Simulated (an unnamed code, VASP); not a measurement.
# Cross-check of SnS between VASP and the unnamed code

One calculation is typed for both programs; each brings its own data sets. How far apart do they land? The structure shown is the start of the unnamed-code relaxation below; VASP solves that cell, so the two are compared at the walk's first step.

Calculated with the unnamed code; plane waves, with VASP 6.6.1 beside it; PBEsol.

### Step 1. Starting point

It takes space group P-1 (No. 2, triclinic). Conventional cell: a = 3.974 Å, b = 3.974 Å, c = 10.711 Å, α = 98.11°, β = 90.76°, γ = 90.00°. Sn has 5 S at 2.50 to 2.82 Å nearest. S has 5 Sn at 2.50 to 2.82 Å nearest. Farther neighbours and most contacts between anions are not listed.

As a file:

```cif
data_structure
_symmetry_space_group_name_H-M 'P 1'
_symmetry_Int_Tables_number 1
_cell_length_a 3.9740
_cell_length_b 3.9740
_cell_length_c 10.7114
_cell_angle_alpha 81.886
_cell_angle_beta 89.244
_cell_angle_gamma 90.000
_cell_volume 167.45
loop_
_atom_site_label
_atom_site_type_symbol
_atom_site_fract_x
_atom_site_fract_y
_atom_site_fract_z
_atom_site_occupancy
Sn1 Sn 0.25486 0.29982 0.36956 1
Sn2 Sn 0.74514 0.70018 0.63044 1
S3 S 0.24623 0.20985 0.60549 1
S4 S 0.75377 0.79015 0.39451 1
```

### Step 2. The unnamed code: relaxation, PBEsol

The unnamed code runs on its default PAW (the set named soft_2) files.

The two programs are compared at the cell with which this relaxation starts, whose forces are those of its first step.

Input file input.yaml:

```yaml
crystal:
  lattice:
    - [3.9739594593, -0.0003078449, 0.0036642001]
    - [0.0003104297, 3.9740045989, 0.0033395401]
    - [0.131628633, 1.5029018588, 10.6046237888]
  atoms:
    - { symbol: Sn, position: [0.2548593275, 0.2998248756, 0.3695582703] }
    - { symbol: Sn, position: [0.7451406725, 0.7001751244, 0.6304417297] }
    - { symbol: S, position: [0.2462346888, 0.209854318, 0.6054917379] }
    - { symbol: S, position: [0.7537653112, 0.790145682, 0.3945082621] }
kpoints:
  mp_grid: { grid: [8, 8, 4] }
hamiltonian:
  xc: pbesol
scf:
  occupations: { method: gaussian, width: 0.02 }
output:
  forces: true
  stress: true
  eigenvalues: true
relax:
  adjacent_minimum: "off"
  f_tol: 0.001
  max_steps: 60
  cell: { stress_tol: 0.02, fix: [volume] }
```

Started as:

```
$ dft run input.yaml --threads 4 --pin off --max-ram 8192MiB --backend cpu --events-out ev --progress --plain --runs-dir out
```

Numbers of over 12 decimals in the logs are rounded to 6 here.

The program printed:

```text
Engine: dft, aarch64-unknown-linux-gnu
Pseudopotentials: kind: paw
Pseudopotential: Sn, paw, valence charge 14, recommended cutoff 420 eV (normal), Sn.paw
Pseudopotential: S, paw, valence charge 6, recommended cutoff 420 eV (normal), S.paw
Functional definition: PBEsol
  exchange = pbesol_x
  correlation = pbesol_c
Crystal: 4 atoms, lattice volume = 167.452 Å³
Basis set: ecut = 420 eV, 3275 PW (Γ), exchange–correlation on 54×54×144 points (8 copies of the dense FFT grid, shifted against one another)
Bands: 24, of which v1, the nominal top of the filled ones, is band 20 counted from 1 (19 counted from 0)
Symmetry: 2 space group operations
Space group: P-1 (ITA 2), of the structure as read, at distance tolerance 5.5e-5 Å
k-points: 132 of 256
Non-local potential: Sn, projectors of the file, l = 0: 2, l = 1: 2, l = 2: 2, l = 3: 2
Non-local potential: S, projectors of the file, l = 0: 2, l = 1: 2, l = 2: 2
PAW form: soft (Blöchl's): semilocal exchange-correlation on the pseudo side does not see the compensation charge
PAW frozen core: Sn, regenerated for the run's functional, and the local potential with it (the file was generated under x = pbe(κ = 0.804, μ = 0.219515), c = pbe(β = 0.066725))
PAW frozen core: S, regenerated for the run's functional, and the local potential with it (the file was generated under x = pbe(κ = 0.804, μ = 0.219515), c = pbe(β = 0.066725))
PAW one-centre angular grid: Sn, 590 points (default); XC on 64 Gauss nodes
PAW one-centre angular grid: S, 110 points (default); XC on 64 Gauss nodes
Initial density: superposition of atomic densities (neutral atoms: chi_scale 0, normalization atom), corrected by the library's trained network
Initial wavefunctions: pseudopotential atomic-orbital guess
Functional: x = pbesol(κ = 0.804, μ = 0.123457), c = pbesol(β = 0.046)
SCF iter   1: F=—  HF=-13670.849592 eV  |F-HF|=—  |Δ(HF+E_count)|=         —  Δρ=3.79e-3  dr2=3.78e-2  ethr=1.77e-3  ⟨swp⟩=7.7  Hψ=16663  notcnv=0
preconditioner: auto → Resta (q_TF=auto, 2.149 Å⁻¹)  ε∞=2.3  [insulator: Δε(μ)=1.076 eV  Ē_g=16.206 eV  σ=0.020 eV  W_gap=1.00  n_scr=26 (ndim 8)  ℏωp=18.1 eV  f_vac=0.405  D(μ)=0.00/eV (n_scr^D=0)  ε∞_Penn≈2.3]
SCF iter   2: F=—  HF=-13670.839738 eV  |F-HF|=—  |Δ(HF+E_count)|=   9.85e-3  Δρ=1.28e-3  dr2=5.66e-3  ethr=9.44e-5  ⟨swp⟩=2.2  Hψ=5613  notcnv=0
SCF iter   3: F=—  HF=-13670.839161 eV  |F-HF|=—  |Δ(HF+E_count)|=   5.77e-4  Δρ=5.03e-4  dr2=1.18e-3  ethr=1.41e-5  ⟨swp⟩=3.1  Hψ=6354  notcnv=0
SCF iter   4: F=—  HF=-13670.839252 eV  |F-HF|=—  |Δ(HF+E_count)|=   9.10e-5  Δρ=1.45e-4  dr2=1.63e-4  ethr=2.96e-6  ⟨swp⟩=2.7  Hψ=4703  notcnv=0
SCF iter   5: F=—  HF=-13670.839272 eV  |F-HF|=—  |Δ(HF+E_count)|=   1.98e-5  Δρ=6.06e-5  dr2=2.33e-5  ethr=4.08e-7  ⟨swp⟩=2.0  Hψ=4476  notcnv=0
SCF iter   6: F=—  HF=-13670.839167 eV  |F-HF|=—  |Δ(HF+E_count)|=   1.05e-4  Δρ=2.97e-5  dr2=3.04e-6  ethr=5.84e-8  ⟨swp⟩=2.0  Hψ=5544  notcnv=0
SCF iter   7: F=—  HF=-13670.839167 eV  |F-HF|=—  |Δ(HF+E_count)|=   8.07e-8  Δρ=7.09e-6  dr2=1.90e-7  ethr=7.61e-9  ⟨swp⟩=2.0  Hψ=5417  notcnv=0
SCF iter   8: F=-13670.839167 eV  HF=-13670.839167 eV  |F-HF|=6.36e-9  |Δ(HF+E_count)|=   1.43e-7  Δρ=1.59e-6  dr2=7.34e-9  ethr=2.50e-10  ⟨swp⟩=6.7  Hψ=14019  notcnv=0
SCF 1 converged in 8 iterations: F = -13670.839167 eV  dr2 = 7.34e-9
  greatest PAW one-centre occupation: 0.993 electrons in one spin orbital (limit 2), on the Sn atom at site 1 (counted from 0), in its partial waves of l = 2
relax step   1: F+E_penalty+E_count = -13670.83916719 eV  Δ(F+E_penalty+E_count) = +0.000e0 eV  max|allowed force component| = 5.451e-1 eV/Å  Δτ_max = 0.0000 Å  P = +2.238 GPa  Ω = 167.452 Å³  fix = [volume]  reactions: volume +2.238 GPa  (8 SCF iters, dr2 threshold 1.00e-7 eV, accepted)
[...]
relax step   5: F+E_penalty+E_count = -13670.91009226 eV  Δ(F+E_penalty+E_count) = -8.717e-4 eV  max|allowed force component| = 1.386e-3 eV/Å  Δτ_max = 0.0233 Å  P = +0.020 GPa  Ω = 167.452 Å³  energy of the carried Pulay correction = +2.110e-16 eV  fix = [volume]  reactions: volume +0.020 GPa  (6 SCF iters, dr2 threshold 3.12e-8 eV, accepted)
[...]
relax step   6: F+E_penalty+E_count = -13670.91011190 eV  Δ(F+E_penalty+E_count) = -1.964e-5 eV  max|allowed force component| = 5.514e-4 eV/Å  Δτ_max = 0.0026 Å  P = +0.001 GPa  Ω = 167.452 Å³  energy of the carried Pulay correction = +2.619e-16 eV  fix = [volume]  reactions: volume +0.001 GPa  (5 SCF iters, dr2 threshold 1.56e-9 eV, accepted)
[...]
relax step   7: F+E_penalty+E_count = -13670.91019685 eV  Δ(F+E_penalty+E_count) = -8.495e-5 eV  max|allowed force component| = 7.761e-4 eV/Å  Δτ_max = 0.0000 Å  P = -0.002 GPa  Ω = 167.452 Å³  fix = [volume]  reactions: volume -0.002 GPa  stress off target by 2.20e-3 GPa on what of the cell is left free  SCF on the basis re-selected at this cell (its energy is not comparable with the rows above)  (6 SCF iters)
basis re-selected at this cell: Δ(F+E_penalty+E_count) = -8.495e-5 eV, ΔP = -0.003 GPa vs the last step (what re-selecting the basis moved, of the pressure what is left beyond the Pulay correction that the steps carried, after the strain that the cell walked since its last selection, with what the two solves' SCF thresholds leave and, on support functions, any second-order correction that the steps lacked; it is no measure of the basis error at this ecutwfc). The dense FFT grid was sized anew with the basis: this SCF ran on 30×30×72 points, the steps before it on 27×27×72, so part of this shift can come from that change (see relax.cell in the input reference). [rest of the remark cut]
SCF converged after 6 iterations
Free energy (F): -13670.910197 eV
Harris-Foulkes:  -13670.910197 eV  (|F-HF|=3.64e-12)
Internal energy: -13670.910197 eV  (E = F + TS)
E sigma→0 (E₀):  -13670.910197 eV
Fermi energy:    3.425064 eV
--- Per-component energies (eV) ---
  E_band       = -413.655242
  E_kinetic    = 584.263598
  E_local      = -6023.220437  (includes V_loc(G=0)·N_el)
  E_nonlocal   = -4.448824
  E_hartree    = 3053.717339
  E_xc         = -951.707273
  E_vxc        = -368.986033  (∫ρ·V_xc dr)
  E_paw        = -9292.051712  (= ΣΔE_a)
  E_vpaw       = -708.698127  (= ΣTr[D̂ρ^β])
  E_aug_tail   = 0.000002  (compensation charges beyond the density's cutoff)
  E_ewald      = -1038.156468
  E_core_change = 0.693578  (= ΣΔE_core)
  E_smearing   = -0.000000  (= −TS)
  E_closure    = 0.000000  (closes the sum)
  Σ components = -13670.910197   (vs F -13670.910197, Δ=0.00e0)
--- Forces (eV/Å), atoms counted from 1 ---
  atom   1  Sn    -0.00008801    -0.00008480    -0.00018439
  atom   2  Sn     0.00008801     0.00008480     0.00018439
  atom   3  S      0.00004267     0.00004784     0.00077612
  atom   4  S     -0.00004267    -0.00004784    -0.00077612
  max |Σ_I F_I| component: 0.00e0 eV/Å
--- Stress (GPa, compression-positive) ---
       -0.001066      -0.000008       0.000379
       -0.000008      -0.001109       0.000412
        0.000379       0.000412      -0.004239
  P = ⅓ Tr σ = -0.0021 GPa (-0.021 kbar)
--- Band table (eV; the first three rows and the last of 132) ---
  k-point 0: bands = [... 16 lower, -0.6799, 0.7444, 0.7446, 2.5471, 4.3100, 6.2160, 6.4419, 7.5858]
  k-point 1: bands = [... 16 lower, -0.6799, 0.7445, 0.7445, 2.5464, 4.1646, 6.4420, 6.6510, 7.5870]
  k-point 2: bands = [... 16 lower, -0.6799, 0.7444, 0.7445, 2.5457, 4.0462, 6.4420, 7.3430, 7.5853]
  k-point 131: bands = [... 16 lower, -0.8511, -0.8511, 0.9009, 0.9013, 6.6649, 6.6743, 7.3010, 7.3094]
--- Relaxed structure (6 steps of the walk, 6 accepted, 1 SCFs on fresh bases) ---
  F+E_penalty+E_count = -13670.91019685 eV   max|allowed force component| = 7.761e-4 eV/Å   (the final SCF, on the basis selected at the relaxed cell)
  cell:  # Å, volume = 167.4520 Å³
    - [4.056654, -0.00031735, 0.00395956]
    - [0.000313714, 4.056672, 0.00368907]
    - [0.135549, 1.535457, 10.176952]
  atoms:
    - { symbol: Sn, position: [0.255013, 0.302884, 0.361201] }
    - { symbol: Sn, position: [0.744987, 0.697116, 0.638799] }
    - { symbol: S, position: [0.245973, 0.207275, 0.612179] }
    - { symbol: S, position: [0.754027, 0.792725, 0.387821] }
```

It took 60 s on 4 threads of Arm Neoverse V1, shared host; peak memory 0.77 GiB.

### Step 3. VASP: single point, PBEsol, start cell, pair 1

The same cell, functional, mesh and smearing now go to VASP, with its own data sets.

Lines of VASP's logs that name or quote its potential files are left out.

Input file INCAR:

```
SYSTEM = SnS
PREC = Accurate
ENCUT = 400
EDIFF = 1E-06
NELM = 120
ISMEAR = 0
SIGMA = 0.02
LREAL = .FALSE.
ALGO = Normal
GGA = PS
NBANDS = 26
LORBIT = 11
LWAVE = .FALSE.
LCHARG = .FALSE.
ISIF = 2
LASPH = .TRUE.
GGA_COMPAT = .FALSE.
EFERMI = MIDGAP
KPAR = 2
```

Input file POSCAR:

```
SnS
1.0
    3.9739590000     -0.0003080000      0.0036640000
    0.0003100000      3.9740050000      0.0033400000
    0.1316290000      1.5029020000     10.6046240000
Sn S
2 2
Direct
    0.2548593142      0.2998248854      0.3695582965
    0.7451406858      0.7001751146      0.6304417035
    0.2462347189      0.2098543267      0.6054917065
    0.7537655359      0.7901457090      0.3945081991
```

Input file KPOINTS:

```
Automatic mesh
0
Gamma
8 8 4
0 0 0
```

Potentials, in the order of the species: Sn_d and S (PBE family, release 64).

Started as:

```
$ mpirun -np 2 vasp_std
```

The program printed:

```text
[banner, memory and clock lines left out]
running    2 mpi-ranks, on    1 nodes
 distrk:  each k-point on    1 cores,    2 groups
 distr:  one band on    1 cores,    1 groups

 POSCAR found type information on POSCAR SnS
 POSCAR found :  2 types and       4 ions
|                                                                             |
|               ----> ADVICE to this user running VASP <----                  |
|                                                                             |
|     You enforced a specific xc type in the INCAR file but a different       |
|     [... a line on the potential file left out ...]
|     I HOPE YOU KNOW WHAT YOU ARE DOING!                                     |
|                                                                             |

 LDA part: xc-table for (Slater+PW92), standard interpolation
 POSCAR, INCAR and KPOINTS ok, starting setup
 FFT: planning ... GRIDC
 FFT: planning ... GRID_SOFT
 FFT: planning ... GRID
 WAVECAR not read
 entering main loop
       N       E                     dE             d eps       ncg     rms          rms(c)
DAV:   1     0.326100383422E+03    0.32610E+03   -0.17290E+04  7322   0.143E+03
DAV:   2     0.239706612815E+02   -0.30213E+03   -0.29653E+03  7692   0.363E+02
DAV:   3    -0.175101794078E+02   -0.41481E+02   -0.40763E+02  8532   0.146E+02
DAV:   4    -0.193426318329E+02   -0.18325E+01   -0.18262E+01  8258   0.332E+01
DAV:   5    -0.194048488229E+02   -0.62217E-01   -0.62161E-01  9578   0.600E+00    0.923E+00
DAV:   6    -0.187802430041E+02    0.62461E+00   -0.15852E+00  9288   0.760E+00    0.598E+00
DAV:   7    -0.187525503655E+02    0.27693E-01   -0.52369E-01  8774   0.335E+00    0.160E+00
DAV:   8    -0.187368677546E+02    0.15683E-01   -0.91555E-02  8960   0.191E+00    0.400E-01
DAV:   9    -0.187329081720E+02    0.39596E-02   -0.14992E-02  8604   0.668E-01    0.181E-01
DAV:  10    -0.187338035527E+02   -0.89538E-03   -0.21482E-03  7590   0.273E-01    0.897E-02
DAV:  11    -0.187353218024E+02   -0.15182E-02   -0.36538E-03  8202   0.200E-01    0.796E-02
DAV:  12    -0.187365677768E+02   -0.12460E-02   -0.85089E-04  7926   0.159E-01    0.289E-02
DAV:  13    -0.187368218214E+02   -0.25404E-03   -0.12124E-04  8058   0.677E-02    0.202E-02
DAV:  14    -0.187368228500E+02   -0.10286E-05   -0.30847E-05  7242   0.254E-02    0.864E-03
DAV:  15    -0.187368204417E+02    0.24083E-05   -0.62044E-06  6270   0.167E-02    0.139E-03
DAV:  16    -0.187368204846E+02   -0.42937E-07   -0.54052E-07  6366   0.563E-03
   1 F= -.18736820E+02 E0= -.18736820E+02  d E =0.000000E+00
```

OUTCAR, selected parts (step 3):

```text
ion  position               nearest neighbor table
   1  0.255  0.300  0.370-   3 2.50   4 2.82   4 2.82   4 2.82   4 2.82
   2  0.745  0.700  0.630-   4 2.50   3 2.82   3 2.82   3 2.82   3 2.82
   3  0.246  0.210  0.605-   1 2.50   2 2.82   2 2.82   2 2.82   2 2.82
   4  0.754  0.790  0.395-   2 2.50   1 2.82   1 2.82   1 2.82   1 2.82

  LATTYP: Found a triclinic cell.
 ALAT       =     5.6200650342
 B/A-ratio  =     0.7071022625
 C/A-ratio  =     2.5285212560
 COS(alpha) =     0.0099433910
 COS(beta)  =     0.4777513093
 COS(gamma) =     0.7071031657

 Subroutine GETGRP returns: Found  2 space group operations
 (whereof  2 operations were pure point group operations)

The static configuration has the point symmetry S_2 .

 Found    132 irreducible k-points:

   k-points           NKPTS =    132   k-points in BZ     NKDIM =    132   number of bands    NBANDS=     26

   dimension x,y,z NGX =    28 NGY =   28 NGZ =   70
   dimension x,y,z NGXF=    56 NGYF=   56 NGZF=  140

   ENCUT  =  400.0 eV  29.40 Ry    5.42 a.u.   6.48  6.48 17.47*2*pi/ulx,y,z

   NELECT =      40.0000    total number of electrons

 k-points in reciprocal lattice and weights: Automatic mesh
   0.00000000  0.00000000  0.00000000       0.004
   0.12500000  0.00000000  0.00000000       0.008
   0.25000000  0.00000000  0.00000000       0.008
   0.37500000  0.00000000 -0.00000000       0.008
   0.50000000  0.00000000  0.00000000       0.004
  -0.00000000  0.12500000 -0.00000000       0.008
   0.12500000  0.12500000 -0.00000000       0.008
   0.25000000  0.12500000 -0.00000000       0.008
   0.37500000  0.12500000 -0.00000000       0.008
[...]
0.37500000  0.50000000  0.50000000       0.008
   0.50000000  0.50000000  0.50000000       0.004

 average (electrostatic) potential at core
       1-104.7324       2-104.7323       3 -89.6788       4 -89.6788

 E-fermi :   2.3159

 k-point     1 :       0.0000    0.0000    0.0000
  band No.  band energies     occupation
    ...
     16      -2.1269      2.00000
     17      -2.1267      2.00000
     18      -0.5902      2.00000
     19      -0.5901      2.00000
     20       1.4726      2.00000
     21       3.0435      0.00000
     22       5.0653      0.00000
     23       5.0876      0.00000
     24       6.6774      0.00000
     25       6.6788      0.00000
    ...

 k-point     2 :       0.1250    0.0000    0.0000
  band No.  band energies     occupation
    ...
     16      -1.9942      2.00000
     17      -1.8443      2.00000
     18      -0.4999      2.00000
     19       0.0564      2.00000
     20       1.3651      2.00000
     21       3.1741      0.00000
     22       5.0916      0.00000
     23       5.4067      0.00000
     24       5.6775      0.00000
     25       5.9470      0.00000
    ...

 k-point     3 :       0.2500    0.0000    0.0000
  band No.  band energies     occupation
    ...
     16      -1.6136      2.00000
     17      -1.3062      2.00000
     18      -0.2903      2.00000
     19       1.0415      2.00000
     20       1.0480      2.00000
     21       3.5786      0.00000
     22       3.9981      0.00000
     23       4.7556      0.00000
     24       5.5532      0.00000
     25       5.7168      0.00000
    ...

  Total        2.4225606      2.4231827      2.1769469     -0.0002407      0.0004471      0.0009303
  in kB       23.1790087     23.1849610     20.8289825     -0.0023028      0.0042776      0.0089011
  external PRESSURE =      22.3976507 kB  Pullay stress =       0.0000000 kB

  energy-cutoff  :      400.00
  volume of cell :      167.45
      direct lattice vectors                 reciprocal lattice vectors
     3.973959000 -0.000308000  0.003664000     0.251641104 -0.000017007 -0.003121064
     0.000310000  3.974005000  0.003340000     0.000052390  0.251665288 -0.035667003
     0.131629000  1.502902000 10.604624000    -0.000086961 -0.000079258  0.094310799

 POSITION                                       TOTAL-FORCE (eV/Angst)
 -----------------------------------------------------------------------------------
      1.06154      1.74684      3.92096        -0.001586     -0.000440     -0.542803
      3.04436      3.72976      6.69067         0.001586      0.000440      0.542803
      1.05829      1.74388      6.42262        -0.001100     -0.000968      0.323065
      3.04761      3.73272      4.18901         0.001100      0.000968     -0.323065
 -----------------------------------------------------------------------------------
    total drift:                               -0.000476     -0.000000      0.000729

  FREE ENERGIE OF THE ION-ELECTRON SYSTEM (eV)
  ---------------------------------------------------
  free  energy   TOTEN  =       -18.7368204846 eV

  energy  without entropy=      -18.7368204846  energy(sigma->0) =      -18.73682048

 total charge
# of ion       s       p       d       tot
------------------------------------------
    1        1.360   0.764  10.021  12.146
    2        1.360   0.764  10.021  12.146
    3        1.348   2.349   0.000   3.697
    4        1.348   2.349   0.000   3.697
--------------------------------------------------
tot          5.416   6.226  20.043  31.685

[... 3 further parts left out ...]
```

The run ends at a pressure of 2.24 GPa, with forces up to 0.54 eV/Å.

### Step 4. Side by side

Known differences besides the potentials themselves: the cutoff is 420 eV in the unnamed code and 400 eV in VASP; the unnamed code makes its cores anew for this functional, VASP keeps those of its PBE data sets. Total energies have different zeros and are not compared.

Forces (eV/Å; atoms numbered as in POSCAR):

| atom | unnamed code x, y, z | VASP x, y, z |
| --- | --- | --- |
| Sn1 | -0.001, -0.001, -0.545 | -0.002, 0.000, -0.543 |
| Sn2 | 0.001, 0.001, 0.545 | 0.002, 0.000, 0.543 |
| S3 | -0.001, -0.001, 0.318 | -0.001, -0.001, 0.323 |
| S4 | 0.001, 0.001, -0.318 | 0.001, 0.001, -0.323 |

The forces differ by 2.5 meV/Å r.m.s., which is 1.0 % of the r.m.s. force of 0.258 eV/Å (both taken over all components).

### Step 5. The unnamed code: relaxation, PBEsol

The two programs are compared at the cell with which this relaxation starts, whose forces are those of its first step. The cell compared in this pair holds 172.80 Å³, against 167.45 Å³ for the pair before.

The structure compared here is the start of the unnamed-code relaxation; VASP solves that cell, so the two are compared at the walk's first step.

Changes to input.yaml since step 2:

```diff
@@ -2,5 +2,5 @@
   lattice:
-    - [3.9739594593, -0.0003078449, 0.0036642001]
-    - [0.0003104297, 3.9740045989, 0.0033395401]
-    - [0.131628633, 1.5029018588, 10.6046237888]
+    - [4.0157936858, -0.0003110856, 0.0037027735]
+    - [0.0003136976, 4.0158393005, 0.0033746958]
+    - [0.1330142994, 1.518723041, 10.7162596114]
   atoms:
```

Started as:

```
$ dft run input.yaml --threads 4 --pin off --max-ram 8192MiB --backend cpu --events-out ev --progress --plain --runs-dir out
```

The program printed:

```text
[...]
Crystal: 4 atoms, lattice volume = 172.796 Å³
Basis set: ecut = 420 eV, 3373 PW (Γ), exchange–correlation on 54×54×150 points (8 copies of the dense FFT grid, shifted against one another)
Bands: 24, of which v1, the nominal top of the filled ones, is band 20 counted from 1 (19 counted from 0)
Symmetry: 2 space group operations
[...]
k-points: 132 of 256
[...]
cell:  # Å, volume = 172.7962 Å³
    - [4.056975, -0.00031725, 0.00392205]
    - [0.000313893, 4.056982, 0.00362223]
    - [0.135162, 1.535125, 10.500039]
  atoms:
    - { symbol: Sn, position: [0.254858, 0.301231, 0.365535] }
    - { symbol: Sn, position: [0.745142, 0.698769, 0.634465] }
    - { symbol: S, position: [0.246107, 0.208581, 0.608798] }
    - { symbol: S, position: [0.753893, 0.791419, 0.391202] }
[key lines of the parts left out:]
SCF converged after 6 iterations
Free energy (F): -13670.910029 eV
Fermi energy:    3.214739 eV
P = ⅓ Tr σ = -0.0033 GPa (-0.033 kbar)
```

The job ended after 63 s (4 threads of Arm Neoverse V1, shared host; peak memory 0.78 GiB).

(Continued in part 2 of 2.)

[Lines on the potential files, build, host, timing and source positions are cut from VASP's logs without a mark.]

[Logs are printed without paths, hosts, clocks, repeated set-up lines and the standing remarks that a program may print on its own settings, such as how far it seeks lower states.]

[Hosts, paths, dates, database ids (printed as entryN), source tags and the programs' standing remarks are cut or masked in the printed files.]

[VASP runs that did not converge can be left out without a line of their own.]
